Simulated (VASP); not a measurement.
# C: convergence, excitons with model screening

C, Fd-3m (no. 227), 2 atoms in the cell. PBE, BSE with a model dielectric function; PAW potentials C_GW (PBE set). VASP 6.6.1.

Wanted: first bright excitation within 0.05 eV; spectrum (imaginary part of ε) within 15 %.

k mesh of the G0W0 step: 4 × 4 × 4; Optimised for: exciton energies.

POSCAR:
```
C
1.0
    0.0000000000      1.7833700000      1.7833700000
    1.7833700000      0.0000000000      1.7833700000
    1.7833700000      1.7833700000      0.0000000000
C
2
Direct
    0.7500000000      0.7500000000      0.7500000000
    0.5000000000      0.5000000000      0.5000000000
```

The series start from Conduction bands in the pairs: 4; Valence bands in the pairs: 3; Largest pair energy, which also ends the spectrum (eV): 25; Cutoff of the response function (eV): 120; Grid for exchange-like terms: Normal; k mesh: 6 × 6 × 6. Each series keeps the choices made before it, and each single choice may use up half of a tolerance. Times cover all steps of a run.

## Conduction bands in the pairs

| Conduction bands in the pairs | First bright excitation (eV) | Spectrum (imaginary part of ε), largest deviation against the largest value | Time (s) |
|---|---|---|---|
| 1 | 6.258 | 50 % | 27 |
| 2 | 6.254 | 30 % | 30 |
| 4 | 6.250 | 0.17 % | 38 |
| 6 | 6.250 | 0 % | 47 |
| 8 (reference) | 6.250 | 0 % | 56 |

Chosen: 4, the loosest value from which every tighter one stays within half of the tolerance.

## Valence bands in the pairs

| Valence bands in the pairs | First bright excitation (eV) | Spectrum (imaginary part of ε), largest deviation against the largest value | Time (s) |
|---|---|---|---|
| 1 | 6.259 | 58 % | 29 |
| 2 | 6.253 | 28 % | 33 |
| 3 | 6.250 | 0.32 % | 38 |
| 4 (reference) | 6.250 | 0 % | 43 |

Chosen: 3.

## Cutoff of the response function (eV)

| Cutoff of the response function (eV) | First bright excitation (eV) | Spectrum (imaginary part of ε), largest deviation against the largest value | Time (s) |
|---|---|---|---|
| 40 | 6.251 | 40 % | 38 |
| 80 | 6.251 | 45 % | 38 |
| 120 | 6.250 | 25 % | 38 |
| 180 (reference) | 6.257 | 0 % | 39 |

Chosen: 180; the next looser run is off by more than half of the tolerance, so convergence isn't shown beyond this value.

## Grid for exchange-like terms

| Grid for exchange-like terms | First bright excitation (eV) | Spectrum (imaginary part of ε), largest deviation against the largest value | Time (s) |
|---|---|---|---|
| Normal | 6.257 | 0 % | 39 |
| Fast | 6.257 | 0.029 % | 30 |

Chosen: Fast; it saves 8.6 s of 39, less than 30 %.

## k mesh

| k mesh | First bright excitation (eV) | Spectrum (imaginary part of ε), largest deviation against the largest value | Time (s) |
|---|---|---|---|
| 4 × 4 × 4 | 5.965 | 154 % | 22 |
| 6 × 6 × 6 | 6.257 | 42 % | 30 |
| 8 × 8 × 8 (reference) | 6.399 | 0 % | 109 |

Chosen: 8 × 8 × 8; the next looser run is off by more than half of the tolerance, so convergence isn't shown beyond this value.

## All choices together

| Input | First bright excitation (eV) | Spectrum (imaginary part of ε), largest deviation against the largest value | Time (s) |
|---|---|---|---|
| no scissor, one pair of bands, coarse mesh (naive) | 4.709 | 179 % | 21 |
| chosen settings | 6.399 | 0.21 % | 109 |
| reference settings throughout | 6.399 | 0 % | 293 |

The chosen settings stay within the tolerance of the reference run, but the reference itself isn't shown to be converged in: Cutoff of the response function (eV), k mesh.

## The input

INCAR.step1:
```
SYSTEM = C
  PREC = Accurate
  ENCUT = 420
  ISMEAR = 0
  SIGMA = 0.02
  EDIFF = 1E-8
  LASPH = .TRUE.
  KPAR = 4
  LWAVE = .FALSE.
  LCHARG = .FALSE.
  LEPSILON = .TRUE.
  LRPA = .TRUE.
```

INCAR.step2, as INCAR.step1 but for:
```
- LWAVE = .FALSE.
- LEPSILON = .TRUE.
- LRPA = .TRUE.
+ LWAVE = .TRUE.
```

INCAR.step3, as INCAR.step2 but for:
```
- EDIFF = 1E-8
+ EDIFF = 1E-7
+ ALGO = Exact
+ NELM = 1
+ LOPTICS = .TRUE.
+ ISTART = 1
+ NBANDS = 45
+ NEDOS = 2000
```

INCAR.step4:
```
SYSTEM = C
  PREC = Accurate
  ENCUT = 420
  ISMEAR = 0
  SIGMA = 0.02
  LASPH = .TRUE.
  KPAR = 4
  LWAVE = .TRUE.
  LCHARG = .FALSE.
  ALGO = EVGW0
  NELMGW = 1
  ISTART = 1
  NBANDS = 45
  ENCUTGW = 120
  NOMEGA = 48
  NBANDSGW = 20
  PRECFOCK = Fast
```

INCAR.step5:
```
SYSTEM = C
  PREC = Accurate
  ENCUT = 420
  ISMEAR = 0
  SIGMA = 0.02
  EDIFF = 1E-7
  LASPH = .TRUE.
  KPAR = 4
  LWAVE = .TRUE.
  LCHARG = .FALSE.
  LOPTICS = .TRUE.
  NBANDS = 16
  NEDOS = 2000
```

INCAR.step6:
```
SYSTEM = C
  PREC = Accurate
  ENCUT = 420
  ISMEAR = 0
  SIGMA = 0.02
  EDIFF = 1E-7
  LASPH = .TRUE.
  KPAR = 4
  LWAVE = .FALSE.
  LCHARG = .FALSE.
  ALGO = TDHF
  NBANDS = 16
  NBANDSO = 3
  NBANDSV = 4
  IBSE = 2
  NBSEEIG = 4
  LHARTREE = .TRUE.
  LADDER = .TRUE.
  LFXC = .FALSE.
  LHFCALC = .TRUE.
  LMODELHF = .TRUE.
  AEXX = 0.1808
  HFSCREEN = 1.7
  SCISSOR = 1.256
  ENCUTGW = 180
  PRECFOCK = Fast
  ANTIRES = 0
  OMEGAMAX = 25
  CSHIFT = 0.15
  NOMEGA = 1000
  ISTART = 1
```

KPOINTS.step1:
```
k-points
0
Gamma
  13 13 13
```

KPOINTS.step2:
```
k-points
0
Gamma
  4 4 4
```

KPOINTS.step5:
```
Automatic mesh
0
Gamma
  8 8 8
  0 0 0
```

Commands (each step's output is kept before the next begins):
```
cat potpaw_PBE.64/C_GW/POTCAR > POTCAR
cp INCAR.step1 INCAR
cp KPOINTS.step1 KPOINTS
mpirun -np 4 vasp_std > vasp.out
rm WAVECAR CHG
cp INCAR.step2 INCAR
cp KPOINTS.step2 KPOINTS
mpirun -np 4 vasp_std > vasp.out
cp INCAR.step3 INCAR
mpirun -np 4 vasp_std > vasp.out
cp INCAR.step4 INCAR
mpirun -np 4 vasp_std > vasp.out
rm W*.tmp WAVECAR CHG WAVEDER
cp INCAR.step5 INCAR
cp KPOINTS.step5 KPOINTS
mpirun -np 4 vasp_std > vasp.out
cp INCAR.step6 INCAR
mpirun -np 4 vasp_std > vasp.out
```

Limits: The 8×8×8 mesh is coarse for a spectrum: peaks stand apart that a denser mesh merges; the scissor comes from a small G0W0 step, so absolute energies aren't converged; the pairs hold 3 valence and 4 conduction bands, and what lies beyond is missing from ε.

The chosen input took VASP 6.6.1 109 s on 4 cores (AMD EPYC 7R13 (Zen 3)), a shared host.

## An input that fails: no ladder

It runs to its end, but against the unchanged starting input it is off by 0.580 eV in the first bright excitation, 127 % in the spectrum (imaginary part of ε).

Changes against the starting input:
```
(step 6)
- LADDER = True
+ LADDER = False
```
